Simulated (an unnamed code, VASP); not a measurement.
# Cross-check of Si3O2 (amorphous SiO2 against Si(100), 6.1 A) between VASP and the unnamed code

Wanted: the spread between two codes on one cell, functional and k mesh. Of the first pair: The structure shown is the start of the unnamed-code relaxation below; VASP solves that cell, so the two are compared at the walk's first step.

Main program and level: unnamed code; plane waves, with VASP 6.6.1 beside it; PBE.

### 1. The starting structure

The cell holds 120 atoms: 72 Si and 48 O. Its edges and angles: a = 10.900 Å, b = 10.900 Å, c = 17.434 Å, α = 90.0°, β = 90.0°, γ = 90.0°. It derives from Si (7 planes of diamond Si(100)). A slab of 7 planes of diamond Si(100) (starting lattice constant a = 5.45 A), 10.90 x 10.90 A in plane. 64 atoms (16 Si, 48 O) packed at random between the slab and its periodic image at 2.2 g/cm^3 (a layer of 7.7 A) and pushed apart as soft spheres. Langevin MD at fixed cell with the MACE-MP-0b2 small potential (Batatia et al., arXiv:2401.00096), steps of 1.5 fs: 0.63 ps at 3200 K with the crystal held, 3200 to 800 K in 1.8 ps with the crystal held, 800 to 300 K in 0.9 ps with its inner planes held; soft walls kept the melt out of the crystal while it was held. Then all atoms and the cell's height relaxed. The structure's axis is c.

### 2. The unnamed code: relaxation, PBE

The unnamed code runs on its default PAW (the set named soft_2) files.

The two programs are compared at the cell with which this relaxation starts, whose forces are those of its first step.

Input file input.yaml:

```yaml
crystal:
  lattice:
    - [10.9, 0.0, 0.0]
    - [0.0, 10.9, 0.0]
    - [0.0, 0.0, 17.43385]
  atoms:
    - { symbol: Si, position: [0.99999, 0.99916, 0.28025] }
    - { symbol: Si, position: [0.14929, 0.13023, 0.04766] }
    - { symbol: Si, position: [0.99938, 0.2434, 0.12344] }
    - { symbol: Si, position: [0.12306, 0.37464, 0.20252] }
    - { symbol: Si, position: [0.25581, 0.9945, 0.13088] }
    - { symbol: Si, position: [0.37625, 0.12073, 0.21145] }
    - { symbol: Si, position: [0.24913, 0.24903, 0.28346] }
    - { symbol: Si, position: [0.37089, 0.36533, 0.0402] }
    - { symbol: Si, position: [0.13026, 0.11884, 0.36003] }
    - { symbol: Si, position: [0.00426, 0.24445, 0.43586] }
    - { symbol: Si, position: [0.11681, 0.36572, 0.51837] }
    - { symbol: Si, position: [0.255, 0.99323, 0.44529] }
    - { symbol: Si, position: [0.39705, 0.09997, 0.53211] }
    - { symbol: Si, position: [0.37661, 0.36586, 0.36337] }
    - { symbol: Si, position: [0.999, 0.50101, 0.28043] }
    - { symbol: Si, position: [0.16024, 0.67289, 0.0324] }
    - { symbol: Si, position: [0.00793, 0.76259, 0.11762] }
    - { symbol: Si, position: [0.12785, 0.86964, 0.20793] }
    - { symbol: Si, position: [0.24524, 0.50018, 0.11727] }
    - { symbol: Si, position: [0.36829, 0.61834, 0.20586] }
    - { symbol: Si, position: [0.25121, 0.74443, 0.28755] }
    - { symbol: Si, position: [0.39924, 0.86125, 0.03055] }
    - { symbol: Si, position: [0.12517, 0.61899, 0.36412] }
    - { symbol: Si, position: [0.99753, 0.75135, 0.43747] }
    - { symbol: Si, position: [0.1077, 0.8879, 0.516] }
    - { symbol: Si, position: [0.25177, 0.48877, 0.44338] }
    - { symbol: Si, position: [0.40003, 0.59846, 0.52311] }
    - { symbol: Si, position: [0.37987, 0.86529, 0.36705] }
    - { symbol: Si, position: [0.50124, 0.99579, 0.29054] }
    - { symbol: Si, position: [0.5781, 0.09992, 0.04486] }
[... 84 atom lines left out ...]
    - { symbol: O, position: [0.17069, 0.7915, 0.58013] }
    - { symbol: O, position: [0.19512, 0.16467, 0.72868] }
    - { symbol: O, position: [0.95008, 0.8862, 0.06939] }
    - { symbol: O, position: [0.04577, 0.62021, 0.66749] }
    - { symbol: O, position: [0.00512, 0.44439, 0.86393] }
    - { symbol: O, position: [0.59618, 0.02122, 0.70757] }
kpoints:
  mp_grid: { grid: [1, 1, 1] }
hamiltonian:
  xc: pbe
scf:
  occupations: { method: fermi_dirac, width: 0.025 }
output:
  forces: true
relax:
  f_tol: 0.08
  max_steps: 90
  cell: { fix: [a, b, alpha, beta, gamma] }
```

Run with:

```console
dft run input.yaml --threads 4 --pin off --max-ram 8192MiB --backend cpu --events-out ev --progress --plain --runs-dir out
```

Numbers of over 12 decimals in the logs are rounded to 6 here.

What it wrote:

```text
Engine: dft, aarch64-unknown-linux-gnu
Pseudopotentials: kind: paw
Pseudopotential: Si, paw, valence charge 4, recommended cutoff 420 eV (normal), Si.paw
Pseudopotential: O, paw, valence charge 6, recommended cutoff 420 eV (normal), O.paw
Functional definition: PBE
  parameter kappa = 0.804
  parameter beta = 0.066725
  exchange = pbe_x(kappa = kappa, mu = beta*pi^2/3)
  correlation = pbe_c(beta = beta)
Crystal: 120 atoms, lattice volume = 2071.316 Å³
Basis set: ecut = 420 eV, 40491 PW (Γ), exchange–correlation on 150×150×240 points (8 copies of the dense FFT grid, shifted against one another)
Bands: 408, of which v1, the nominal top of the filled ones, is band 288 counted from 1 (287 counted from 0)
Symmetry: 1 space group operations
Space group: P1 (ITA 1), of the structure as read, at distance tolerance 1.3e-4 Å
k-points: 1
Non-local potential: Si, projectors of the file, l = 0: 2, l = 1: 2, l = 2: 2
Non-local potential: O, projectors of the file, l = 0: 2, l = 1: 2, l = 2: 1
PAW form: soft (Blöchl's): semilocal exchange-correlation on the pseudo side does not see the compensation charge
PAW one-centre angular grid: Si, 110 points (default); XC on 64 Gauss nodes
PAW one-centre angular grid: O, 110 points (default); XC on 64 Gauss nodes
Initial density: superposition of atomic densities (neutral atoms: chi_scale 0, normalization atom), corrected by the library's trained network
Initial wavefunctions: pseudopotential atomic-orbital guess
Functional: x = pbe(κ = 0.804, μ = 0.219515), c = pbe(β = 0.066725)
SCF iter   1: F=—  HF=-73068.785700 eV  |F-HF|=—  |Δ(HF+E_count)|=         —  Δρ=5.16e-3  dr2=3.37e0  ethr=1.77e-3  ⟨swp⟩=6.0  Hψ=1968  notcnv=0  defer=81
preconditioner: auto → LDOS  [insulator: Δε(μ)=0.188 eV  Ē_g=9.705 eV  σ=0.025 eV  W_gap=0.95  n_scr=376 (ndim 8)  ℏωp=18.0 eV  f_vac=0.097  D(μ)=3.71/eV (n_scr^D=2)  ε∞_Penn≈4.4  β→1.0]
SCF iter   2: F=—  HF=-73070.943461 eV  |F-HF|=—  |Δ(HF+E_count)|=    2.16e0  Δρ=1.10e-2  dr2=2.69e1  ethr=5.85e-4  ⟨swp⟩=3.0  Hψ=665  notcnv=0  defer=113  recentre
SCF iter   3: F=—  HF=-73068.552641 eV  |F-HF|=—  |Δ(HF+E_count)|=    2.39e0  Δρ=2.42e-3  dr2=3.41e-1  ethr=5.85e-4  ⟨swp⟩=3.0  Hψ=582  notcnv=0  defer=100
SCF iter   4: F=—  HF=-73068.520894 eV  |F-HF|=—  |Δ(HF+E_count)|=   3.17e-2  Δρ=1.46e-3  dr2=1.45e-1  ethr=5.92e-5  ⟨swp⟩=2.0  Hψ=482  notcnv=0  defer=112
SCF iter   5: F=—  HF=-73068.515631 eV  |F-HF|=—  |Δ(HF+E_count)|=   5.26e-3  Δρ=9.90e-4  dr2=6.59e-2  ethr=2.52e-5  ⟨swp⟩=2.0  Hψ=383  notcnv=0  defer=112
SCF iter   6: F=—  HF=-73068.509709 eV  |F-HF|=—  |Δ(HF+E_count)|=   5.92e-3  Δρ=6.05e-4  dr2=2.32e-2  ethr=1.14e-5  ⟨swp⟩=2.0  Hψ=486  notcnv=0  defer=112
SCF iter   7: F=—  HF=-73068.507729 eV  |F-HF|=—  |Δ(HF+E_count)|=   1.98e-3  Δρ=4.69e-4  dr2=1.28e-2  ethr=4.02e-6  ⟨swp⟩=2.0  Hψ=487  notcnv=0  defer=112
SCF iter   8: F=—  HF=-73068.506305 eV  |F-HF|=—  |Δ(HF+E_count)|=   1.42e-3  Δρ=2.80e-4  dr2=5.58e-3  ethr=2.22e-6  ⟨swp⟩=3.0  Hψ=587  notcnv=0  defer=112
SCF iter   9: F=—  HF=-73068.505851 eV  |F-HF|=—  |Δ(HF+E_count)|=   4.53e-4  Δρ=1.48e-4  dr2=1.30e-3  ethr=9.69e-7  ⟨swp⟩=2.0  Hψ=329  notcnv=0  defer=112
SCF iter  10: F=—  HF=-73068.505825 eV  |F-HF|=—  |Δ(HF+E_count)|=   2.60e-5  Δρ=8.37e-5  dr2=3.23e-4  ethr=2.26e-7  ⟨swp⟩=2.0  Hψ=454  notcnv=0  defer=112
SCF iter  11: F=—  HF=-73068.505793 eV  |F-HF|=—  |Δ(HF+E_count)|=   3.26e-5  Δρ=4.79e-5  dr2=9.61e-5  ethr=5.60e-8  ⟨swp⟩=2.0  Hψ=539  notcnv=0  defer=112
SCF iter  12: F=—  HF=-73068.504288 eV  |F-HF|=—  |Δ(HF+E_count)|=   1.51e-3  Δρ=2.73e-5  dr2=3.43e-5  ethr=1.67e-8  ⟨swp⟩=2.0  Hψ=651  notcnv=0  defer=112
SCF iter  13: F=—  HF=-73068.504285 eV  |F-HF|=—  |Δ(HF+E_count)|=   2.48e-6  Δρ=1.53e-5  dr2=7.87e-6  ethr=5.96e-9  ⟨swp⟩=2.0  Hψ=540  notcnv=0  defer=112
SCF iter  14: F=—  HF=-73068.504285 eV  |F-HF|=—  |Δ(HF+E_count)|=   1.12e-7  Δρ=7.47e-6  dr2=1.77e-6  ethr=1.37e-9  ⟨swp⟩=2.0  Hψ=540  notcnv=0  defer=112
SCF iter  15: F=—  HF=-73068.504285 eV  |F-HF|=—  |Δ(HF+E_count)|=   1.40e-7  Δρ=3.95e-6  dr2=5.16e-7  ethr=3.08e-10  ⟨swp⟩=2.0  Hψ=540  notcnv=0  defer=112
SCF iter  16: F=-73068.504285 eV  HF=-73068.504285 eV  |F-HF|=4.92e-8  |Δ(HF+E_count)|=   1.13e-8  Δρ=1.60e-6  dr2=8.93e-8  ethr=1.74e-11  ⟨swp⟩=3.0  Hψ=1236  notcnv=0
SCF 1 converged in 16 iterations: F = -73068.504285 eV  dr2 = 8.93e-8
  greatest PAW one-centre occupation: 0.869 electrons in one spin orbital (limit 2), on the O atom at site 93 (counted from 0), in its partial waves of l = 0
relax step   1: F+E_penalty+E_count = -73068.50428503 eV  Δ(F+E_penalty+E_count) = +0.000e0 eV  max|allowed force component| = 9.180e-1 eV/Å  Δτ_max = 0.0000 Å  P = -0.665 GPa  Ω = 2071.316 Å³  fix = [a, b, alpha, beta, gamma]  reactions: a -0.433, b -1.073 GPa; alpha -0.845, beta +1.296, gamma +1.250 GPa/rad  (16 SCF iters, dr2 threshold 1.00e-7 eV, accepted)
[...]
- { symbol: Si, position: [0.375846, 0.363067, 0.360953] }
    - { symbol: Si, position: [0.998362, 0.505047, 0.279067] }
    - { symbol: Si, position: [0.156657, 0.676996, 0.040043] }
    - { symbol: Si, position: [0.00651036, 0.772837, 0.121780] }
    - { symbol: Si, position: [0.133952, 0.873380, 0.209846] }
    - { symbol: Si, position: [0.241388, 0.503064, 0.113363] }
    - { symbol: Si, position: [0.361068, 0.615244, 0.205185] }
    - { symbol: Si, position: [0.249322, 0.742949, 0.290695] }
    - { symbol: Si, position: [0.403576, 0.852870, 0.032194] }
    - { symbol: Si, position: [0.122411, 0.618490, 0.366418] }
    - { symbol: Si, position: [0.990832, 0.745569, 0.439149] }
    - { symbol: Si, position: [0.103678, 0.885870, 0.513540] }
    - { symbol: Si, position: [0.249699, 0.484778, 0.440420] }
    - { symbol: Si, position: [0.412323, 0.588246, 0.496512] }
    - { symbol: Si, position: [0.377520, 0.869316, 0.368535] }
    - { symbol: Si, position: [0.500333, 0.999454, 0.292110] }
    - { symbol: Si, position: [0.578286, 0.098143, 0.044489] }
    - { symbol: Si, position: [0.492878, 0.245885, 0.125599] }
    - { symbol: Si, position: [0.621650, 0.363920, 0.206105] }
    - { symbol: Si, position: [0.718651, 0.013796, 0.133158] }
    - { symbol: Si, position: [0.867461, 0.120418, 0.205748] }
    - { symbol: Si, position: [0.746172, 0.244404, 0.287566] }
    - { symbol: Si, position: [0.891958, 0.388884, 0.074756] }
    - { symbol: Si, position: [0.631960, 0.115050, 0.371106] }
[...]
- { symbol: Si, position: [0.985592, 0.549490, 0.930011] }
    - { symbol: Si, position: [0.375946, 0.465625, 0.740198] }
    - { symbol: Si, position: [0.544879, 0.929665, 0.643182] }
    - { symbol: Si, position: [0.826749, 0.766443, 0.878059] }
    - { symbol: Si, position: [0.763579, 0.148318, 0.918483] }
    - { symbol: Si, position: [0.544414, 0.714594, 0.898838] }
    - { symbol: Si, position: [0.415892, 0.455326, 0.871789] }
    - { symbol: Si, position: [0.973243, 0.303858, 0.855540] }
    - { symbol: O, position: [0.249275, 0.237121, 0.031980] }
    - { symbol: O, position: [0.104061, 0.631755, 0.954457] }
    - { symbol: O, position: [0.845685, 0.273964, 0.903033] }
    - { symbol: O, position: [0.500936, 0.567797, 0.896794] }
    - { symbol: O, position: [0.869434, 0.626719, 0.899418] }
    - { symbol: O, position: [0.848014, 0.067244, 0.977003] }
    - { symbol: O, position: [0.294362, 0.499546, 0.818399] }
    - { symbol: O, position: [0.481119, 0.392588, 0.792833] }
    - { symbol: O, position: [0.635879, 0.667271, 0.984936] }
    - { symbol: O, position: [0.484864, 0.480469, 0.051827] }
    - { symbol: O, position: [0.023998, 0.855829, 0.681870] }
    - { symbol: O, position: [0.416536, 0.592897, 0.696654] }
    - { symbol: O, position: [0.377431, 0.366858, 0.942476] }
    - { symbol: O, position: [0.498150, 1.000964, 0.564393] }
    - { symbol: O, position: [0.673655, 0.336149, 0.586535] }
    - { symbol: O, position: [0.727633, 0.086917, 0.836241] }
    - { symbol: O, position: [0.967532, 0.252208, 0.765517] }
    - { symbol: O, position: [0.872340, 0.195282, 0.589472] }
    - { symbol: O, position: [0.260705, 0.783655, 0.025521] }
    - { symbol: O, position: [0.638100, 0.169011, 0.968347] }
    - { symbol: O, position: [0.143585, 0.282658, 0.589608] }
    - { symbol: O, position: [0.093847, 0.212775, 0.873548] }
    - { symbol: O, position: [0.953199, 0.471319, 0.00838539] }
    - { symbol: O, position: [0.456191, 0.806261, 0.949721] }
[...]
- { symbol: O, position: [0.461719, 0.749855, 0.812792] }
    - { symbol: O, position: [0.236829, 0.743026, 0.725231] }
    - { symbol: O, position: [0.169990, 0.795605, 0.579120] }
    - { symbol: O, position: [0.193461, 0.171819, 0.725312] }
    - { symbol: O, position: [0.930267, 0.894968, 0.081627] }
    - { symbol: O, position: [0.043983, 0.617639, 0.662241] }
    - { symbol: O, position: [0.011458, 0.446012, 0.864669] }
    - { symbol: O, position: [0.595670, 0.025526, 0.708264] }
```

Elapsed: 3.8 min, on 4 threads of Arm Neoverse V2, shared host; peak memory 2.5 GiB.

### 3. VASP: single point, PBE, start cell, pair 1

The same cell, functional, mesh and smearing now go to VASP, with its own data sets.

Lines of VASP's logs that name or quote its potential files are left out.

Input file INCAR:

```
SYSTEM = Si3O2
PREC = Accurate
ENCUT = 520
EDIFF = 1E-06
NELM = 120
ISMEAR = -1
SIGMA = 0.025
LREAL = Auto
ALGO = Normal
GGA = PE
NBANDS = 384
LORBIT = 11
LWAVE = .FALSE.
LCHARG = .FALSE.
ISIF = 2
LASPH = .TRUE.
GGA_COMPAT = .FALSE.
EFERMI = MIDGAP
NCORE = 4
```

Input file POSCAR:

```
Si3O2
1.0
   10.9000000000      0.0000000000      0.0000000000
    0.0000000000     10.9000000000      0.0000000000
    0.0000000000      0.0000000000     17.4338500000
Si O
72 48
Direct
    0.9999908257      0.9991559633      0.2802479085
    0.1492935780      0.1302293578      0.0476601554
    0.9993761468      0.2434036697      0.1234380243
    0.1230642202      0.3746422018      0.2025198106
    0.2558073394      0.9944954128      0.1308775744
    0.3762477064      0.1207339450      0.2114507123
    0.2491284404      0.2490275229      0.2834600504
    0.3708899083      0.3653302752      0.0401976614
    0.1302568807      0.1188440367      0.3600294829
    0.0042568807      0.2444495413      0.4358589755
    0.1168073394      0.3657155963      0.5183708705
    0.2550000000      0.9932293578      0.4452889064
    0.3970458716      0.0999724771      0.5321085130
    0.3766055046      0.3658623853      0.3633678161
    0.9990000000      0.5010091743      0.2804314595
    0.1602385321      0.6728899083      0.0324024814
    0.0079266055      0.7625871560      0.1176217531
    0.1278532110      0.8696422018      0.2079288281
    0.2452385321      0.5001834862      0.1172718591
    0.3682935780      0.6183394495      0.2058581438
    0.2512110092      0.7444311927      0.2875497954
    0.3992385321      0.8612477064      0.0305497638
    0.1251743119      0.6189908257      0.3641192278
    0.9975321101      0.7513486239      0.4374707824
    0.1076972477      0.8878990826      0.5160019158
    0.2517706422      0.4887706422      0.4433788291
    0.4000275229      0.5984587156      0.5231087798
    0.3798715596      0.8652935780      0.3670503073
    0.5012385321      0.9957889908      0.2905382345
    0.5781009174      0.0999174312      0.0448610032
[... 84 atom lines left out ...]
    0.1706880734      0.7915045872      0.5801300344
    0.1951192661      0.1646697248      0.7286801252
    0.9500825688      0.8862018349      0.0693880009
    0.0457706422      0.6202110092      0.6674888220
    0.0051192661      0.4443944954      0.8639285069
    0.5961834862      0.0212201835      0.7075717641
```

Input file KPOINTS:

```
Automatic mesh
0
Gamma
1 1 1
0 0 0
```

The projector-augmented-wave data sets are Si and O (PBE family, release 64).

Run with:

```console
mpirun -np 16 vasp_gam
```

What it wrote:

```text
[banner, memory and clock lines left out]
running   16 mpi-ranks, on    1 nodes
[...]
LDA part: xc-table for (Slater+PW92), standard interpolation
 POSCAR, INCAR and KPOINTS ok, starting setup
[...]
entering main loop
       N       E                     dE             d eps       ncg     rms          rms(c)
DAV:   1     0.444782202263E+04    0.44478E+04   -0.29803E+05   776   0.139E+03
DAV:   2    -0.367473966333E+03   -0.48153E+04   -0.45563E+04   928   0.305E+02
DAV:   3    -0.870363133627E+03   -0.50289E+03   -0.49684E+03   920   0.102E+02
DAV:   4    -0.883524139098E+03   -0.13161E+02   -0.13094E+02   920   0.178E+01
[...]
DAV:  23    -0.801386318480E+03    0.13846E-05   -0.11667E-05   880   0.655E-03    0.845E-03
DAV:  24    -0.801386317463E+03    0.10173E-05   -0.27918E-06   632   0.343E-03    0.345E-03
DAV:  25    -0.801386317057E+03    0.40566E-06   -0.11064E-06   520   0.273E-03
   1 F= -.80138632E+03 E0= -.80136750E+03  d E =-.376334E-01
```

Parts of OUTCAR (step 3):

```text
  FREE ENERGIE OF THE ION-ELECTRON SYSTEM (eV)
  ---------------------------------------------------
  free  energy   TOTEN  =      -801.3863170569 eV

  energy  without entropy=     -801.3486836772  energy(sigma->0) =     -801.36750037

[... 1 further part left out ...]
```

The run ends at a pressure of -0.63 GPa, with forces up to 1.1 eV/Å.

(Part 1 of 2 ends here.)

[Lines on the potential files, build, host, timing and source positions are cut from VASP's logs without a mark.]

[Logs are printed without paths, hosts, clocks, repeated set-up lines and the standing remarks that a program may print on its own settings, such as how far it seeks lower states.]

[Hosts, paths, dates, database ids (printed as entryN), source tags and the programs' standing remarks are cut or masked in the printed files.]

[VASP runs that did not converge can be left out without a line of their own.]
